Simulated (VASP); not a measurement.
# The (0/−1) level of the bromine vacancy in SBr, with a point-charge correction from the cell volume

A defect level says at what Fermi energy a defect takes up an electron, and so whether it can trap carriers. A calculation in a periodic cell gives this level with an error, because the charged defect interacts with its own copies. We ask where the (0/−1) level of a bromine vacancy in SBr lies when that error is estimated from the cell volume alone, and how far a potential alignment would then move it.

## The level and the image energy

With the Fermi energy $E_F$ counted from the valence-band edge, a defect of charge $q$ has formation energy $E(q)+qE_F$. Two states with $q'=q-1$ are equally stable at

$$\varepsilon(q/q')=E(q')-E(q).$$

Here $\varepsilon$ with an argument or subscript is a level; bare $\varepsilon$ is the dielectric constant.

A periodic array of charges $qe$ in a uniform neutralising background has a negative energy per cell, which an isolated defect lacks. The correction to be added is

$$\frac{\alpha q^2e^2}{8\pi\varepsilon_0\varepsilon L},$$

with $\alpha$ the Madelung constant of the cell and $L$ its length. This takes the defect charge as a point and the crystal as a uniform, isotropic dielectric.

The next approximation replaces the cell by a sphere of equal volume and radius $R$. In units of $q^2e^2/(4\pi\varepsilon_0\varepsilon R)$, the attraction between charge and background is $-3/2$ and the self-energy of the background is $+3/5$. The correction is therefore $9/10$ of this unit, and for a single charge

$$u=\frac{9}{10}\,\frac{e^2}{4\pi\varepsilon_0\,\varepsilon R}.$$

The sphere can only overstate the Madelung term. Let each point charge of the real array be smeared over a sphere of radius $R$. This adds $3/5$ of self-energy and $3/10$ from the curvature of the background potential, and it cannot raise the repulsion between different charges. The smeared array has a field energy of at least zero, so the point array cannot lie below $-9/10$.

## The screening charge

The crystal's screening charge $-q(1-1/\varepsilon)$ gathers at the defect and leaves $+q(1-1/\varepsilon)$ spread over the cell. The spread part has the second moment $Q=\tfrac35 q(1-1/\varepsilon)R^2$. With the potential zero at the surface of the sphere, this neutral pair of charges has the mean potential $-eQ/(6\varepsilon_0V)$. The scheme lets the charge $qe$ meet this mean, screened by $\varepsilon$ like the leading term. That is an approximation, and it gives $-\tfrac{3}{10}(1-1/\varepsilon)$ in the units above. The correction is thus multiplied by

$$f=1-\frac13\left(1-\frac1\varepsilon\right),$$

and the level becomes

$$\varepsilon_{\rm LZ}=\varepsilon_{\rm raw}+(q'^2-q^2)\,u f .$$

## The numbers for SBr

The known compound of this composition consists of S₂Br₂ molecules. The supercell has 32 sites, one of them an empty bromine site. The starting structure of one or more of the runs came from the Crystallography Open Database.

| quantity | symbol | value | unit | origin |
| --- | --- | --- | --- | --- |
| upper charge | $q$ | 0 | e | from the cell |
| lower charge | $q'$ | −1 | e | from the cell |
| formation energy of the upper charge at the valence-band edge, without correction | $E(q)$ | 1.027 | eV | computed [1] |
| the same for the lower charge | $E(q')$ | 1.852 | eV | computed [1] |
| volume of the supercell | $V$ | 898.43 | Å³ | from the cell |
| static dielectric constant, electrons and ions | $\varepsilon$ | 7.567 | – | computed [1] |
| band gap | $E_g$ | 1.903 | eV | computed [1] |

[1] Computed: VASP 6.6.1, plane waves and PAW, point defect, PBEsol.

Constants: $e^2/4\pi\varepsilon_0$ = 14.4 eV Å.

The uncorrected level is

$$\varepsilon_{\rm raw}=1.852-1.027=0.825\ \text{eV}.$$

The radius of the sphere is

$$R=\left(\frac{3\times 898.43\ \text{Å}^3}{4\pi}\right)^{1/3}=5.986\ \text{Å},$$

and the unit image energy is

$$u=\frac{0.9\times 14.4\ \text{eV Å}}{7.567\times 5.986\ \text{Å}}=0.286\ \text{eV}.$$

The reduction factor is

$$f=1-\frac13\left(1-\frac{1}{7.567}\right)=0.711.$$

Only the lower state is charged, so $q'^2-q^2=1$ and the level moves up. With the full and the reduced term,

$$\varepsilon_{\rm PC}=0.825+0.286=1.11\ \text{eV},$$

$$\varepsilon_{\rm LZ}=0.825+0.286\times0.711=1.03\ \text{eV}.$$

The distance from the computed conduction-band edge is

$$E_c-\varepsilon_{\rm LZ}=1.903-1.03=0.873\ \text{eV}.$$

## What an alignment would do

The valence-band edge belongs to the perfect crystal, whereas the charged cell has its own zero of potential. The shift of the core potentials far from the defect measures the offset.

The two states (computed: VASP 6.6.1, plane waves and PAW, point defect, PBEsol):

| charge | moment (μB) | shift of the far core potentials (eV) | largest move (Å) |
| --- | --- | --- | --- |
| 0 | 1.00 | −0.235 | 0.116 |
| −1 | 0 | −0.277 | 0.494 |

We read the shifts as changes in an electron's potential energy, defect cell less perfect crystal. The sign for the neutral cell supports this: an atom attracts electrons on average, so removing one raises the cell mean, and the far sites then lie lower relative to that mean.

The alignment adds charge times shift to each formation energy. This is zero for the neutral state and $(-1)\times(-0.277)=+0.277$ eV for the charged one. The level would rise from 1.03 eV to about 1.3 eV, some 0.6 eV below the conduction-band edge.

This alignment belongs with the reduced term. In the sphere, a point charge whose mean potential is set to zero leaves the far sites offset by $3/10$ of the unit used above, so the part of the alignment due to the defect charge would return nearly what $f$ removed. In the table this part, the change from −0.235 to −0.277 eV, is only about half as large. Adding the alignment to the full term would count this part twice.

## Comparison

| quantity | estimate | reference | unit | estimate less reference |
| --- | --- | --- | --- | --- |
| level with the reduced term against the same scheme with the Madelung sum of the real cell | 1.03 | 1.00 (a) | eV | +0.030 |
| level with the full point-charge term against the same reference | 1.11 | 1.00 (a) | eV | +0.110 |
| uncorrected level against the same reference | 0.8250 | 1.00 (a) | eV | −0.175 |

(a) Full calculation, as in [1].

The reference is a computed level from the same scheme and the same energies, with the Madelung sum of the real cell in place of the sphere. It contains no alignment either. The comparison therefore tests the sphere and nothing else.

The reduced estimate is 0.03 eV too high, the direction required by the bound derived above. The cause is the shape of the cell, which is less compact than a sphere. The full term misses by 0.11 eV, of which 0.08 eV comes from leaving out $f$.

## What this says of SBr

The small miss describes the supercell; the physics of the substance shows in the two charge states. Taking a bromine atom from an S₂Br₂ molecule should leave an S₂Br fragment with one unpaired electron, and the neutral cell's moment of 1.00 μB agrees with this. The fragment can accept an electron and close its shell. The zero moment of the charged cell is no evidence for that, since this cell was run without spin polarisation.

The point-charge picture needs the added electron to stay at the defect. A raw level well inside the gap favours this, as does the largest atomic move, which grows from 0.116 to 0.494 Å when the electron is added. The full calculation supports it too: in the charged cell an electron's potential energy is raised by about 1 eV at the cores of one sulfur and one bromine atom, while at most other cores it is lowered. The large far-potential shift is weak evidence against localisation, because −0.235 eV of it is already present in the neutral cell.

The level thus lies deep in the computed gap with or without alignment, but its position is much less certain than the 0.03 eV miss suggests. The omitted alignment exceeds the reduced point-charge correction. The valence-band edge used here is that of the supercell's coarse k-point mesh; a finer mesh puts it about 0.2 eV higher, which brings the level closer to it by that amount and leaves the distance from the conduction band unchanged. In addition, PBEsol understates gaps and spreads defect states too widely, which can move the level against the band edges by several tenths of an eV. A single dielectric constant is also a crude description of a molecular crystal, and the reference shares that simplification.

Wall times in the study that this comes from, which may hold more runs than are used here (VASP), all on 8 MPI ranks of Intel Xeon 6975P-C (Granite Rapids), shared host:

| run | level | formula | atoms | charge | k-mesh | cutoff | runs | wall time |
| --- | --- | --- | --- | --- | --- | --- | --- | --- |
| cell relaxation | PBEsol | SBr | 8 | 0 | 2×5×5 | 350 eV | 2 | 6 to 77 s each |
| SCF | PBEsol | SBr | 32 | 0 | 1×2×2 | 300 eV | 1 | 6 s |
| relaxation of atoms | PBEsol | Br | 2 | 0 | 1×1×1 | 300 eV | 1 | 2.2 s |
| relaxation of atoms | PBEsol | S | 8 | 0 | 1×1×1 | 300 eV | 1 | 3.8 s |
| relaxation of atoms | PBEsol, spin-polarised | S16Br15 | 31 | 0 | 1×2×2 | 300 eV | 1 | 2.1 min |
| relaxation of atoms | PBEsol | S16Br15 | 31 | -1 | 1×2×2 | 300 eV | 1 | 18 s |
| relaxation of atoms | PBEsol, spin-polarised | S16Br15 | 31 | -2 | 1×2×2 | 300 eV | 1 | 37 s |
| relaxation of atoms | PBEsol, spin-polarised | S15Br17 | 32 | 0 | 1×2×2 | 300 eV | 1 | 4.9 min |
| relaxation of atoms | PBEsol, spin-polarised | S15Br17 | 32 | +2 | 1×2×2 | 300 eV | 1 | 31 s |
| relaxation of atoms | PBEsol, spin-polarised | S17Br15 | 32 | 0 | 1×2×2 | 300 eV | 1 | 26 s |
| relaxation of atoms | PBEsol | S17Br15 | 32 | -1 | 1×2×2 | 300 eV | 1 | 11 s |
